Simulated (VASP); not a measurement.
# Hf6TiO16 (a cell with a defect) in VASP: further runs, part 2 of 2

VASP 6.6.1. The steps go on from the part before.

**4. Single point, PBE0**

File POSCAR:

```
Hf6TiO16
1.0
   -0.8929106200      5.2124939800      5.2775973300
    4.2687115500      0.0000000000      5.2725637200
    5.1616221700      5.2124939800     -0.0050336100
Hf Ti O
6 1 16
Direct
    0.4500039800      0.2546221300      0.0381837500
    0.9397234200      0.7845600200      0.5113448600
    0.0191573800      0.7751788300      0.9429070000
    0.0970779200      0.2186694300      0.4893040800
    0.5566743200      0.7435467400      0.9464326100
    0.9829000300      0.2299431200      0.0589447900
    0.5801102700      0.5111200300      0.5173970600
    0.1179408300      0.8464644500      0.6210304100
    0.6685931100      0.3467657200      0.0501114500
    0.1064721500      0.4181464600      0.1283634400
    0.6306885100      0.8975112200      0.6414172800
    0.3454631800      0.6505248400      0.9222452600
    0.8878839100      0.1691579300      0.3873382400
    0.3933175100      0.0793212300      0.3430272000
    0.9062721100      0.5834954100      0.8605139600
    0.2991866700      0.0123287800      0.0532054000
    0.7961826300      0.4954067000      0.5705867200
    0.0702370700      0.1185210000      0.8010190600
    0.5847889500      0.6248073300      0.2529097900
    0.1670693100      0.4956671000      0.4438642400
    0.7067284800      0.9853088400      0.9376833600
    0.4224719600      0.3591595100      0.7247676700
    0.9370482800      0.8886761300      0.1994767600
```

File INCAR.step1:

```
SYSTEM = Hf6TiO16
  PREC = Accurate
  ENCUT = 520
  EDIFF = 1E-5
  ISMEAR = -1
  SIGMA = 0.01
  LREAL = .False.
  LASPH = .True.
  NELM = 120
  ALGO = Normal
  ISIF = 2
  LWAVE = .True.
  NBANDS = 101
  GGA = PE
  NELECT = 172.0
  GGA_COMPAT = .False.
```

File INCAR.step2:

```
SYSTEM = Hf6TiO16
  PREC = Accurate
  ENCUT = 520
  EDIFF = 1E-6
  ISMEAR = -1
  SIGMA = 0.01
  LREAL = .False.
  LASPH = .True.
  NELM = 120
  ALGO = Normal
  ISIF = 2
  LWAVE = .False.
  LCHARG = .True.
  GGA = PE
  LHFCALC = .True.
  AEXX = 0.25
  PRECFOCK = Fast
  LELF = .True.
  LVHAR = .True.
  NBANDS = 101
  ISTART = 1
  NELECT = 172.0
  GGA_COMPAT = .False.
```

File KPOINTS:

```
regular mesh
0
Gamma
  1 1 1
  0 0 0
```

On the command line:

```bash
$ cat potpaw_PBE.64/Hf_pv/POTCAR potpaw_PBE.64/Ti_sv/POTCAR potpaw_PBE.64/O/POTCAR > POTCAR
$ cp INCAR.step1 INCAR
$ mpirun -np 1 vasp_gam > vasp.out
$ cp INCAR.step2 INCAR
$ mpirun -np 1 vasp_gam > vasp.out
```

Run time: 3.5 min. Hardware: 1 thread of Intel Xeon 8481C, shared host; peak memory 0.46 GiB.

Results (log left out):

| Property | Result |
| --- | --- |
| Free energy | -268.0200 eV |
| Largest force | 0.623 eV/Å |

Forces on the atoms (eV/Å):
```
Hf  -0.044  0.128 -0.106
Hf  -0.029 -0.013 -0.098
Hf   0.006 -0.036  0.204
Hf   0.006  0.170  0.179
Hf   0.036 -0.045  0.061
Hf  -0.128 -0.053 -0.120
Ti  -0.166 -0.073 -0.067
O    0.274 -0.191 -0.162
O   -0.028 -0.127  0.070
O   -0.145 -0.046  0.015
O   -0.110  0.591 -0.083
O    0.036  0.147 -0.057
O   -0.210  0.127  0.143
O    0.203 -0.584  0.077
O    0.167  0.035 -0.018
O   -0.003 -0.101  0.128
O   -0.238 -0.195 -0.142
O    0.022 -0.115 -0.173
O    0.088  0.159 -0.096
O    0.250 -0.239 -0.327
O    0.016  0.119 -0.108
O    0.030  0.247  0.498
O   -0.034  0.093  0.181
```

Levels at points of the mesh, in eV from the Fermi level:
| k point | band 82 | band 83 | band 84 | band 85 | band 86 | band 87 | band 88 | band 89 | band 90 | band 91 |
| --- | --- | --- | --- | --- | --- | --- | --- | --- | --- | --- |
| (0.00, 0.00, 0.00) | -0.78 | -0.72 | -0.53 | -0.46 | -0.25 | 5.08 | 5.35 | 5.72 | 6.74 | 6.93 |

Caveat: the k points lie up to 1.11 Å⁻¹ apart, too coarse for converged energies, forces and pressures; the cell carries a net charge on a neutralising background, which shifts energy and pressure; the cell is charged against a uniform background, so pressure and absolute levels hang on convention; the PAW data sets were made with another functional, which shifts forces and pressure a little; spin-orbit coupling is left out, which moves the levels of the heavy elements.

**5. Single point, PBE0**

File POSCAR:

```
Hf6TiO16
1.0
   -0.8929106200      5.2124939800      5.2775973300
    4.2687115500      0.0000000000      5.2725637200
    5.1616221700      5.2124939800     -0.0050336100
Hf Ti O
6 1 16
Direct
    0.4524874600      0.2626045800      0.0215164800
    0.9504128400      0.7551372300      0.5126694800
    0.0179206700      0.7673828300      0.9473281200
    0.0899272600      0.2099056600      0.4897331000
    0.5583796000      0.7325409500      0.9682337600
    0.9843501900      0.2198547300      0.0622912400
    0.5399520600      0.6799348300      0.5147503200
    0.1311873800      0.8293943500      0.6287826100
    0.6623371900      0.3429887200      0.0635570900
    0.1085552700      0.4088023300      0.1298635900
    0.6187186200      0.8498452500      0.6441107800
    0.3256386400      0.6618593600      0.9631306700
    0.9229510700      0.1210871900      0.3810817300
    0.3961677300      0.0500362600      0.3505148900
    0.9032965400      0.5779851200      0.8648239200
    0.3091778200      0.0320000900      0.0289478200
    0.8178052400      0.5042248100      0.5251763300
    0.0587564200      0.1206906400      0.8013292800
    0.5912389300      0.6455341000      0.2669604700
    0.1857405800      0.4797322900      0.4458124500
    0.7066363600      0.9874277400      0.9217294200
    0.4548930000      0.4341513500      0.7089348000
    0.9315097400      0.8815704600      0.2004341300
```

File INCAR.step1:

```
PREC = Accurate ; ENCUT = 520
EDIFF = 1E-5 ; ISMEAR = -1
SIGMA = 0.01 ; LREAL = False
LASPH = True ; NELM = 120
ALGO = Normal ; ISIF = 2
LWAVE = True ; NBANDS = 101
GGA = PE ; NELECT = 172.0
GGA_COMPAT = False
```

File INCAR.step2:

```
PREC = Accurate ; ENCUT = 520
EDIFF = 1E-6 ; ISMEAR = -1
SIGMA = 0.01 ; LREAL = False
LASPH = True ; NELM = 120
ALGO = Normal ; ISIF = 2
LWAVE = False ; LCHARG = True
GGA = PE ; LHFCALC = True
AEXX = 0.25 ; PRECFOCK = Fast
LELF = True ; LVHAR = True
NBANDS = 101 ; ISTART = 1
NELECT = 172.0 ; GGA_COMPAT = False
```

File KPOINTS:

```
regular mesh
0
Gamma
  1 1 1
```

Potentials or basis: VASP PAW PBE potentials, release 64 (Hf_pv, Ti_sv, O).

On the command line:

```bash
$ cat potpaw_PBE.64/Hf_pv/POTCAR potpaw_PBE.64/Ti_sv/POTCAR potpaw_PBE.64/O/POTCAR > POTCAR
$ cp INCAR.step1 INCAR
$ mpirun -np 1 vasp_gam > vasp.out
$ cp INCAR.step2 INCAR
$ mpirun -np 1 vasp_gam > vasp.out
```

OUTCAR:

```text
PREC = Accurate
   ENCUT = 520
   EDIFF = 1E-6
   ISMEAR = -1
   LREAL = False
   LASPH = True
   NELM = 120
   ISIF = 2
   GGA = PE
   LHFCALC = True
   AEXX = 0.25
   PRECFOCK = Fast
   ISTART = 1
   NELECT = 172.0

 ion  position               nearest neighbor table
   1  0.452  0.263  0.022-   9 2.05  22 2.06  21 2.08  14 2.18  10 2.20  16 2.25  12 2.30   4 3.38
                             3 3.44   5 3.46   5 3.46   6 3.53
   2  0.950  0.755  0.513-  20 1.95  23 2.10  11 2.13  13 2.17   8 2.18  15 2.27  17 2.30   7 3.33
                             4 3.40   5 3.42   6 3.43   3 3.47   4 3.62
   3  0.018  0.767  0.947-   8 2.05  23 2.07  12 2.10  10 2.11  21 2.12  15 2.22  18 2.27   6 3.40
                             4 3.42   1 3.44   2 3.47   5 3.49   6 3.54
   4  0.090  0.210  0.490-  18 2.03  14 2.04  17 2.09  20 2.12  13 2.12   8 2.23  10 2.35   1 3.38
                             2 3.40   3 3.42   6 3.50   2 3.62
   5  0.558  0.733  0.968-  12 2.03  11 2.07  16 2.08  19 2.09  15 2.20   9 2.22  21 2.31   2 3.42
                             6 3.45   1 3.46   1 3.46   3 3.49
   6  0.984  0.220  0.062-  13 2.04  18 2.08  16 2.10   9 2.14  15 2.14  10 2.19  23 2.22   3 3.40
                             2 3.43   5 3.45   4 3.50   1 3.53   3 3.54
   7  0.540  0.680  0.515-  19 1.80  22 1.84  17 1.86  11 2.16  14 2.18   2 3.33
   8  0.131  0.829  0.629-   3 2.05   2 2.18   4 2.23
   9  0.662  0.343  0.064-   1 2.05   6 2.14   5 2.22
  10  0.109  0.409  0.130-   3 2.11   6 2.19   1 2.20   4 2.35
  11  0.619  0.850  0.644-   5 2.07   2 2.13   7 2.16
  12  0.326  0.662  0.963-   5 2.03   3 2.10   1 2.30
  13  0.923  0.121  0.381-   6 2.04   4 2.12   2 2.17
  14  0.396  0.050  0.351-   4 2.04   7 2.18   1 2.18
  15  0.903  0.578  0.865-   6 2.14   5 2.20   3 2.22   2 2.27
  16  0.309  0.032  0.029-   5 2.08   6 2.10   1 2.25
  17  0.818  0.504  0.525-   7 1.86   4 2.09   2 2.30
  18  0.059  0.121  0.801-   4 2.03   6 2.08   3 2.27
  19  0.591  0.646  0.267-   7 1.80   5 2.09
  20  0.186  0.480  0.446-   2 1.95   4 2.12
  21  0.707  0.987  0.922-   1 2.08   3 2.12   5 2.31
  22  0.455  0.434  0.709-   7 1.84   1 2.06
  23  0.932  0.882  0.200-   3 2.07   2 2.10   6 2.22

  LATTYP: Found a base centered monoclinic cell.
 ALAT       =    10.3232492488
 B/A-ratio  =     1.0098552993
 C/A-ratio  =     0.6571515129
 COS(beta)  =    -0.6284796796

  Lattice vectors:

 A1 = (  -5.1616221700,   5.2124939800,   0.0050336100)
 A2 = (  -5.1616221700,  -5.2124939800,   0.0050336100)
 A3 = (   4.2687115500,   0.0000000000,   5.2725637200)

Analysis of symmetry for initial positions (statically):
=====================================================================
 Subroutine PRICEL returns:
 Original cell was already a primitive cell.

 Routine SETGRP: Setting up the symmetry group for a
 base centered monoclinic supercell.

 Subroutine GETGRP returns: Found  1 space group operations
 (whereof  1 operations were pure point group operations)
 out of a pool of  4 trial point group operations.

The static configuration has the point symmetry C_1 .

Analysis of symmetry for dynamics (positions and initial velocities):
=====================================================================
 Subroutine PRICEL returns:
 Original cell was already a primitive cell.

 Routine SETGRP: Setting up the symmetry group for a
 base centered monoclinic supercell.

 Subroutine GETGRP returns: Found  1 space group operations
 (whereof  1 operations were pure point group operations)
 out of a pool of  4 trial point group operations.
[... 109 lines left out ...]
 SYSTEM =  unknown system
   PREC   = accura    normal or accurate (medium, high low for compatibility)
   ISTART =      1    job   : 0-new  1-cont  2-samecut
   ICHARG =      0    charge: 1-file 2-atom 10-const
   ISPIN  =      1    spin polarized calculation?
   LNONCOLLINEAR =      F non collinear calculations
   LSORBIT =      F    spin-orbit coupling
   LASPH  =      T    aspherical Exc in radial PAW
   ENCUT  =  520.0 eV  38.22 Ry    6.18 a.u.  13.89 12.61 13.64*2*pi/ulx,y,z
   NELM   =    120;   NELMIN=  2; NELMDL=  0     # of ELM steps
   EDIFF  = 0.1E-05   stopping-criterion for ELM
   LREAL  =      F    real-space projection
   EDIFFG = 0.1E-04   stopping-criterion for IOM
   NSW    =      0    number of steps for IOM
   IBRION =     -1    ionic relax: 0-MD 1-quasi-New 2-CG
   NFREE  =      0    steps in history (QN), initial steepest desc. (CG)
   ISIF   =      2    stress and relaxation
   ISYM   =      3    0-nonsym 1-usesym 2-fastsym
   POTIM  = 0.5000    time-step for ionic-motion
   TEBEG  =    0.0;   TEEND  =   0.0 temperature during run
   PSTRESS=    0.0 pullay stress
   NELECT =     172.0000    total number of electrons
   NUPDOWN=      -1.0000    fix difference up-down
   EMIN   =  10.00;   EMAX   =-10.00  energy-range for DOS
   EFERMI =   0.00;   METHOD = LEGACY
   ISMEAR =    -1;   SIGMA  =   0.01  broadening in eV -4-tet -1-fermi 0-gaus
   EFERMI_NEDOS =   21; number of points for ismear=-14 and -15
   IALGO  =     38    algorithm
   IMIX   =      1    mixing-type and parameters
     AMIX     =   0.40;   BMIX     =  1.00
     AMIX_MAG =   1.60;   BMIX_MAG =  1.00
  volume/ion in A,a.u.               =      12.35        83.31
  Fermi-wavevector in a.u.,A,eV,Ry     =   1.385188  2.617627 26.106138  1.918747
  Thomas-Fermi vector in A             =   2.509622
   LORBIT       =      0    0 simple, 1 ext, 2 COOP (PROOUT), +10 PAW based schemes
   GGA     = PE    functional components
   LHFCALC =     T    Hartree Fock is set to
   PRECFOCK=fast      Normal, Fast or Accurate (Low or Medium for compatibility)
   ENCUT4O =  -1.0   cutoff for four orbital integrals eV
   NKREDX  =     1    reduce k-point grid by
   NKREDY  =     1    reduce k-point grid by
   NKREDZ  =     1    reduce k-point grid by
   AEXX    =    0.2500 exact exchange contribution
   HFSCREEN=    0.0000 screening length (either q_TF or 0.3 A-1)
   HFSCREENC=   0.0000 screening length for correlation (either q_TF or 0.3 A-1)
   ENCUTFOCK=  -1.0 apply spherical cutoff to Coloumb kernel
   IVDW    =     0    specifies the selected vdW correction
   LEPSILON=     F    determine dielectric tensor
   LRPA    =     F    only Hartree local field effects (RPA)
 non-spin polarized calculation
  energy-cutoff  :      520.00
  volume of cell :      283.94
 maximum number of plane-waves:      3825
 NGX is ok and might be reduce to    54
  NGX = 28; NGY = 28; NGZ = 28

 number of electron     171.9999998 magnetization

 Free energy of the ion-electron system (eV)
  ---------------------------------------------------
  ext. energy  EPLUGINS =         0.00000000
  ---------------------------------------------------
  free energy    TOTEN  =      -269.97248185 eV

  energy without entropy =     -269.97248185  energy(sigma->0) =     -269.97248185

 E-fermi :   1.1241     XC(G=0):  -8.5805

 val. band max:        0.7491992168   @ k =   0.0000   0.0000   0.0000
 cond. band min:       6.6884916458   @ k =   0.0000   0.0000   0.0000
 fundamental gap:      5.9392924290
 Fermi energy:         1.1240543104

 k-point     1 :       0.0000    0.0000    0.0000
  band No.  band energies     occupation
      1     -59.6822      2.00000
      2     -34.4047      2.00000
      3     -34.3712      2.00000
      4     -34.2645      2.00000
      5     -30.6518      2.00000
      6     -30.5971      2.00000
[... 90 lines left out ...]
     97       8.8473      0.00000
     98       8.8843      0.00000
 [bands above 98 left out]

------------------------ aborting loop because EDIFF is reached ----------------------------------------

  FORCE on cell =-STRESS in cart. coord.  units (eV):
  Direction    XX          YY          ZZ          XY          YZ          ZX
  --------------------------------------------------------------------------------------
  -------------------------------------------------------------------------------------
  Total       17.0461150     15.9236301     12.6126814     -0.7373941      1.0395937     -3.0641125
  in kB       96.1855057     89.8517000     71.1691281     -4.1608672      5.8660781    -17.2897584
  external PRESSURE =      85.7354446 kB  Pullay stress =       0.0000000 kB

 VOLUME and BASIS-vectors are now :
 -----------------------------------------------------------------------------
  energy-cutoff  :      520.00
  volume of cell :      283.94
      direct lattice vectors                 reciprocal lattice vectors
    -0.892910620  5.212493980  5.277597330    -0.096792351  0.095923372  0.078363895
     4.268711550  0.000000000  5.272563720     0.096977163 -0.095923372  0.111147536
     5.161622170  5.212493980 -0.005033610     0.096792351  0.095923372 -0.078363895

 POSITION                                       TOTAL-FORCE (eV/Angst)
 -----------------------------------------------------------------------------------
      0.82801      2.47074      3.77254        -0.122529     -0.006036      0.017770
      5.02104      7.62631      8.99482        -0.221719     -0.029301     -0.042710
      8.14948      5.03135      4.13588         0.047088      0.063439      0.205657
      3.34355      3.02148      1.57888         0.090133     -0.006991      0.106283
      7.62608      7.95746      6.80440         0.116329     -0.031908     -0.035533
      0.38108      5.45561      6.35389        -0.096065      0.046457     -0.157926
[... 15 lines left out ...]
      5.10634      6.06645      4.68626         0.223401      0.229570      0.265871
      3.96598      5.90025      9.56326        -0.093482      0.082789      0.150493
 -----------------------------------------------------------------------------------
    total drift:                                0.001467      0.003990     -0.001656

  FREE ENERGIE OF THE ION-ELECTRON SYSTEM (eV)
  ---------------------------------------------------
  free  energy   TOTEN  =      -269.9724818546 eV

  energy  without entropy=     -269.9724818546  energy(sigma->0) =     -269.97248185
```

Run time: 6.2 min. Hardware: 1 thread of Intel Xeon 8481C, shared host; peak memory 0.46 GiB.

Results:

```
Free energy   : -269.9725 eV
Largest force : 0.559 eV/Å
```

Forces on the atoms (eV/Å):
```
Hf  -0.123 -0.006  0.018
Hf  -0.222 -0.029 -0.043
Hf   0.047  0.063  0.206
Hf   0.090 -0.007  0.106
Hf   0.116 -0.032 -0.036
Hf  -0.096  0.046 -0.158
Ti  -0.312  0.053 -0.103
O    0.283 -0.110 -0.109
O   -0.041 -0.188  0.132
O   -0.182 -0.057  0.045
O   -0.155  0.351 -0.163
O   -0.069  0.085  0.000
O   -0.299  0.124  0.148
O    0.158 -0.264 -0.069
O    0.157  0.014 -0.014
O    0.014 -0.024  0.118
O   -0.011 -0.017  0.107
O   -0.002 -0.075 -0.149
O    0.119 -0.058  0.051
O    0.331 -0.305 -0.332
O    0.066  0.123 -0.170
O    0.223  0.230  0.266
O   -0.093  0.083  0.150
```

Levels at points of the mesh, in eV from the Fermi level:
| k point | band 83 | band 84 | band 85 | band 86 | band 87 | band 88 | band 89 | band 90 |
| --- | --- | --- | --- | --- | --- | --- | --- | --- |
| (0.00, 0.00, 0.00) | -0.67 | -0.58 | -0.53 | -0.37 | 5.56 | 6.08 | 6.26 | 6.70 |

Caveat: the k points lie up to 1.11 Å⁻¹ apart, too coarse for converged energies, forces and pressures; the cell carries a net charge on a neutralising background, which shifts energy and pressure; the cell is charged against a uniform background, so pressure and absolute levels hang on convention; the PAW data sets were made with another functional, which shifts forces and pressure a little; spin-orbit coupling is left out, which moves the levels of the heavy elements.
